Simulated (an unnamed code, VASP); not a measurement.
# GeSe: VASP beside the unnamed code

Wanted: the spread between two codes on one cell, functional and k mesh. The cell is taken from a series of runs on this material, whose earlier steps may have relaxed, scaled, displaced or heated it; both programs get it as it stands.

Program: the unnamed code. Level of theory: plane waves, with VASP 6.6.1 beside it; PBEsol. Results are calculated unless marked as measured.

In doubt: the program warns that the response may not be converged on this k-mesh, which bears on the force constants and all frequencies.

## Step 1: Set-up

It takes space group I4mm (No. 107, tetragonal). The conventional cell has a = 3.938 Å, b = 3.938 Å, c = 5.606 Å, α = 90.00°, β = 90.00°, γ = 90.00°. Nearest to Ge lie 6 Se at 2.61 to 2.99 Å. Nearest to Se lie 6 Ge at 2.61 to 2.99 Å. Farther neighbours and most contacts between anions are not listed.

## Step 2: unnamed code: zone-centre phonons, PBEsol

The unnamed code runs on its PAW soft_1 files.

Second derivatives magnify differences that forces hide, and they need a tight electronic threshold.

The input, input.yaml:

```yaml
crystal:
  lattice:
    - [-1.9689851649, 1.9689851649, 2.8029924053]
    - [1.9689851649, -1.9689851649, 2.8029924053]
    - [1.9689851649, 1.9689851649, -2.8029924053]
  atoms:
    - { symbol: Ge, position: [0.0174034809, 0.0174034809, 0.0] }
    - { symbol: Se, position: [0.4837516088, 0.4837516088, 0.0] }
kpoints:
  mp_grid: { grid: [10, 10, 10] }
hamiltonian:
  xc: pbesol
  pseudopotentials: { kind: paw, paw: { folder: soft_1 }, xc_functional: pbe }
scf:
  occupations: { method: fixed }
output:
  eigenvalues: true
phonons:
  method: dfpt
  dielectric: true
  rigid_motions: translations
```

Command:

```console
> dft run input.yaml --threads 4 --pin off --max-ram 10240MiB --backend cpu --events-out ev --progress --plain --runs-dir out
```

Numbers of over 12 decimals in the logs are rounded to 6 here.

Output:

```text
Engine: dft, x86_64-unknown-linux-gnu
Pseudopotentials: kind: paw
Pseudopotential: Ge, paw, valence charge 14, recommended cutoff 420 eV (normal), soft_1/Ge.paw
Pseudopotential: Se, paw, valence charge 16, recommended cutoff 420 eV (normal), soft_1/Se.paw
Functional definition: PBEsol
  exchange = pbesol_x
  correlation = pbesol_c
Crystal: 2 atoms, lattice volume = 43.468 Å³
Basis set: ecut = 420 eV, 869 PW (Γ), exchange–correlation on 54×54×54 points (8 copies of the dense FFT grid, shifted against one another)
Bands: 19, of which v1, the nominal top of the filled ones, is band 15 counted from 1 (14 counted from 0)
Symmetry: 8 space group operations
k-points: 282 of 1000 (irreducible under 2 space group operations, time reversal used)
Non-local potential: Ge, projectors of the file, l = 0: 2, l = 1: 2, l = 2: 3, l = 3: 1
Non-local potential: Se, projectors of the file, l = 0: 2, l = 1: 2, l = 2: 3, l = 3: 1
PAW form: soft (Blöchl's): semilocal exchange-correlation on the pseudo side does not see the compensation charge
PAW frozen core: Ge, regenerated for the run's functional, and the local potential with it (the file was generated under x = pbe(κ = 0.804, μ = 0.219515), c = pbe(β = 0.066725))
PAW frozen core: Se, regenerated for the run's functional, and the local potential with it (the file was generated under x = pbe(κ = 0.804, μ = 0.219515), c = pbe(β = 0.066725))
PAW one-centre angular grid: Ge, 590 points (default); XC on 64 Gauss nodes
PAW one-centre angular grid: Se, 590 points (default); XC on 64 Gauss nodes
Initial density: superposition of atomic densities (chi_scale 0.1, normalization cell, long waves kept (reshape's long-wave potential 0.00 eV rms))
Initial wavefunctions: pseudopotential atomic-orbital guess
Functional: x = pbesol(κ = 0.804, μ = 0.123457), c = pbesol(β = 0.046)
SCF iter   1: F=—  HF=-9678.383682 eV  |F-HF|=—  |Δ(HF+E_count)|=         —  Δρ=3.10e-2  dr2=4.94e-1  ethr=3.10e-3  ⟨swp⟩=4.2  Hψ=21252  notcnv=0  defer=205
preconditioner: auto → none  [insulator: Δε(μ)=0.546 eV  Ē_g=10.120 eV  n_scr=14 (ndim 8)  ℏωp=17.8 eV  f_vac=0.000  ε∞_Penn≈4.1]
SCF iter   2: F=—  HF=-9678.235041 eV  |F-HF|=—  |Δ(HF+E_count)|=   1.49e-1  Δρ=1.28e-2  dr2=7.86e-2  ethr=1.65e-3  ⟨swp⟩=3.9  Hψ=11940  notcnv=0  defer=464
SCF iter   3: F=—  HF=-9678.210073 eV  |F-HF|=—  |Δ(HF+E_count)|=   2.50e-2  Δρ=6.59e-3  dr2=1.14e-2  ethr=2.62e-4  ⟨swp⟩=3.3  Hψ=10200  notcnv=0  defer=558
SCF iter   4: F=—  HF=-9678.207923 eV  |F-HF|=—  |Δ(HF+E_count)|=   2.15e-3  Δρ=8.59e-4  dr2=2.13e-4  ethr=3.80e-5  ⟨swp⟩=3.0  Hψ=10162  notcnv=0  defer=556
SCF iter   5: F=—  HF=-9678.208028 eV  |F-HF|=—  |Δ(HF+E_count)|=   1.04e-4  Δρ=1.86e-4  dr2=6.35e-6  ethr=7.09e-7  ⟨swp⟩=2.0  Hψ=10153  notcnv=0  defer=561
SCF iter   6: F=—  HF=-9678.208036 eV  |F-HF|=—  |Δ(HF+E_count)|=   8.45e-6  Δρ=2.41e-5  dr2=3.26e-7  ethr=2.12e-8  ⟨swp⟩=2.0  Hψ=9590  notcnv=0  defer=283
SCF iter   7: F=—  HF=-9678.208035 eV  |F-HF|=—  |Δ(HF+E_count)|=   6.35e-7  Δρ=4.27e-6  dr2=1.19e-8  ethr=1.09e-9  ⟨swp⟩=2.0  Hψ=8178  notcnv=0
SCF iter   8: F=—  HF=-9678.208035 eV  |F-HF|=—  |Δ(HF+E_count)|=   6.45e-9  Δρ=1.17e-6  dr2=2.20e-10  ethr=3.98e-11  ⟨swp⟩=2.0  Hψ=8314  notcnv=0
SCF iter   9: F=-9678.208035 eV  HF=-9678.208035 eV  |F-HF|=3.64e-12  |Δ(HF+E_count)|=  2.86e-10  Δρ=7.70e-8  dr2=1.78e-12  ethr=1.00e-12  ⟨swp⟩=6.4  Hψ=29064  notcnv=0
SCF 1 converged in 9 iterations: F = -9678.208035 eV  dr2 = 1.78e-12
  greatest PAW one-centre occupation: 1.000 electrons in one spin orbital (limit 2), on the Se atom at site 1 (counted from 0), in its partial waves of l = 2
NSCF: frozen V_eff on 276 k-points
DFPT response loops at Γ: preconditioner auto → none (the input reference at scf.mixing.eps_inf says where Resta's filter doesn't serve); β = 0.50; Broyden in place of MSR1
── the response to a field inside a basis, on 18×18×22 k-points: an SCF that follows is theirs, and a resumed run solves both again ──
Bands: 16, of which v1, the nominal top of the filled ones, is band 15 counted from 1 (14 counted from 0)
k-points: 1881 of 7128 (irreducible under 2 space group operations, time reversal used)
Initial density: handed on by an earlier stage of this run
Initial wavefunctions: pseudopotential atomic-orbital guess (no wavefunctions were taken with the density)
Eigensolver: Dense (1881 Hₖ)
SCF iter   1: F=—  HF=-9678.203952 eV  |F-HF|=—  |Δ(HF+E_count)|=         —  Δρ=1.23e-4  dr2=5.69e-6  ethr=1.00e-1
preconditioner: auto → none  [insulator: Δε(μ)=0.459 eV  Ē_g=17.464 eV  n_scr=14 (ndim 8)  ℏωp=25.2 eV  f_vac=0.006  ε∞_Penn≈3.1]
SCF iter   2: F=—  HF=-9678.203951 eV  |F-HF|=—  |Δ(HF+E_count)|=   1.18e-6  Δρ=6.31e-5  dr2=9.12e-7  ethr=1.90e-8
SCF iter   3: F=—  HF=-9678.203951 eV  |F-HF|=—  |Δ(HF+E_count)|=   2.08e-7  Δρ=2.20e-5  dr2=2.28e-7  ethr=3.04e-9
SCF iter   4: F=-9678.203951 eV  HF=-9678.203951 eV  |F-HF|=4.73e-10  |Δ(HF+E_count)|=   3.12e-8  Δρ=6.94e-6  dr2=9.23e-9  ethr=7.61e-10
SCF 1 converged in 4 iterations: F = -9678.203951 eV  dr2 = 9.23e-9
DFPT response loops at Γ: mixed as the last ones told, above
WARN: field response: inside a basis, on 18×18×22 points, no mesh in reach settles it: take ε∞, Z* and everything formed from them with what they may err, as stated (eps_inf_uncertainty, zstar_uncertainty_e), and compare with field_mesh: kpoints on a denser kpoints.mp_grid
WARN: field response: ε∞ stands inside a basis, on 18×18×22 points; the force constants stand on the 10×10×10 k-mesh, whose period is 5.88 times the interband length at k = (0.0000, -0.5000, 0.0000), direct gap 0.690 eV, under 14: take them and everything formed from them as unconverged, and compare with a denser kpoints.mp_grid
SCF converged after 9 iterations
Free energy (F): -9678.208035 eV
Harris-Foulkes:  -9678.208035 eV  (|F-HF|=3.64e-12)
Internal energy: -9678.208035 eV  (E = F + TS)
E sigma→0 (E₀):  -9678.208035 eV
Fermi energy:    9.370327 eV
--- Per-component energies (eV) ---
  E_band       = -508.447083
  E_kinetic    = 201.972460
  E_local      = -4528.131987  (includes V_loc(G=0)·N_el)
  E_nonlocal   = -138.807201
  E_hartree    = 2290.551101
  E_xc         = -156.418923
  E_vxc        = -156.144752  (∫ρ·V_xc dr)
  E_paw        = -4051.703191  (= ΣΔE_a)
  E_vpaw       = -468.437439  (= ΣTr[D̂ρ^β])
  E_aug_tail   = -0.000380  (compensation charges beyond the density's cutoff)
  E_ewald      = -3297.596305
  E_core_change = 1.926390  (= ΣΔE_core)
  E_smearing   = -0.000000  (= −TS)
  E_closure    = -0.000000  (closes the sum)
  Σ components = -9678.208035   (vs F -9678.208035, Δ=0.00e0)
--- Band table (eV; the first three rows and the last of 282) ---
  k-point 0: bands = [... 11 lower, 4.2195, 7.1367, 7.2363, 7.2363, 13.4137, 13.4137, 13.7089, 15.4756]
  k-point 1: bands = [... 11 lower, 3.5922, 6.8727, 6.9879, 8.1388, 11.9566, 13.3164, 13.7531, 15.2398]
  k-point 2: bands = [... 11 lower, 2.6586, 6.2818, 6.4251, 8.4425, 11.0307, 13.0258, 14.0126, 14.7416]
  k-point 281: bands = [... 11 lower, 1.7190, 3.5718, 5.3116, 5.3116, 12.2295, 15.3734, 15.3734, 16.7328]
--- Phonons (Γ-DFPT): 4 representative perturbations + reference, on 282 of 1000 k-points (Σ response iterations 12) ---
  k mesh reduced under 2 symmetry operations, with k and −k counted as one. Each operation leaves every solved perturbation unchanged. A smaller set is not considered because the run solves the response to a homogeneous field
  ASR residual: 8.384e-5 → 0.000e0 eV/Å²; symmetrization residual: 1.601e-5 eV/Å²
  ASR residual per site (eV/Å²): 2.29e-5 8.38e-5
  Γ frequencies (cm⁻¹): -24.20 -24.20 0.00 0.00 0.00 111.58
  ε∞ (high-frequency dielectric tensor):
       53.556546    -0.000000     0.000000
       -0.000000    53.556546    -0.000000
        0.000000    -0.000000    39.416464
  softest optical mode at Γ: -24.20 cm⁻¹; the repairs (sum rule, projections) moved no ω² at Γ by more than (0.81 cm⁻¹)²
  Born effective charges Z* (e; rows j = field, columns β = displacement):
    site 0:
         6.39611   -0.00000    0.00000
        -0.00000    6.39611   -0.00000
         0.00000   -0.00000    5.09980
    site 1:
        -6.39611    0.00000   -0.00000
         0.00000   -6.39611    0.00000
        -0.00000    0.00000   -5.09980
  Z* charge neutrality: 9.710e-4 e pre-enforcement
  solved inside a basis spanned on kpoints, on 18×18×22 k-points, which do not settle them: ε∞ is read to err by 1.5e0, Z* by 1.9e-1 e (field_mesh: kpoints solves on kpoints); Z* is corrected for what the basis lacks
  optical modes at Γ without the LO–TO term, one row a degenerate level:
      ω (cm⁻¹)  modes    IR ((D/Å)²/amu)
        -24.20      2            49.8933
        111.58      1            15.8594
  optical modes at Γ + LO–TO along q̂ = [1.0000, 0.0000, 0.0000]:
      ω (cm⁻¹)  modes    IR ((D/Å)²/amu)
        -24.20      1            24.9466
        111.58      1            15.8594
        149.23      1            24.9466
  optical modes at Γ + LO–TO along q̂ = [0.0000, 1.0000, 0.0000]:
      ω (cm⁻¹)  modes    IR ((D/Å)²/amu)
        -24.20      1            24.9466
        111.58      1            15.8594
        149.23      1            24.9466
  optical modes at Γ + LO–TO along q̂ = [0.0000, 0.0000, 1.0000]:
      ω (cm⁻¹)  modes    IR ((D/Å)²/amu)
        -24.20      2            49.8933
        179.43      1            15.8594
```

The job ended after 93 s (4 threads of Intel Xeon 6975P-C (Granite Rapids), shared host; peak memory 5.3 GiB).

Reading the cycles: dr2 is the Hartree energy of the density residual (eV), the measure of convergence; HF is the Harris–Foulkes estimate of the energy, which meets the free energy F at convergence.

[end of part 1 of 3]

[Lines on the potential files, build, host, timing and source positions are cut from VASP's logs without a mark.]

[Logs are printed without paths, hosts, clocks, repeated set-up lines and the standing remarks that a program may print on its own settings, such as how far it seeks lower states.]

[Hosts, paths, dates, database ids (printed as entryN), source tags and the programs' standing remarks are cut or masked in the printed files.]

[VASP runs that did not converge can be left out without a line of their own.]
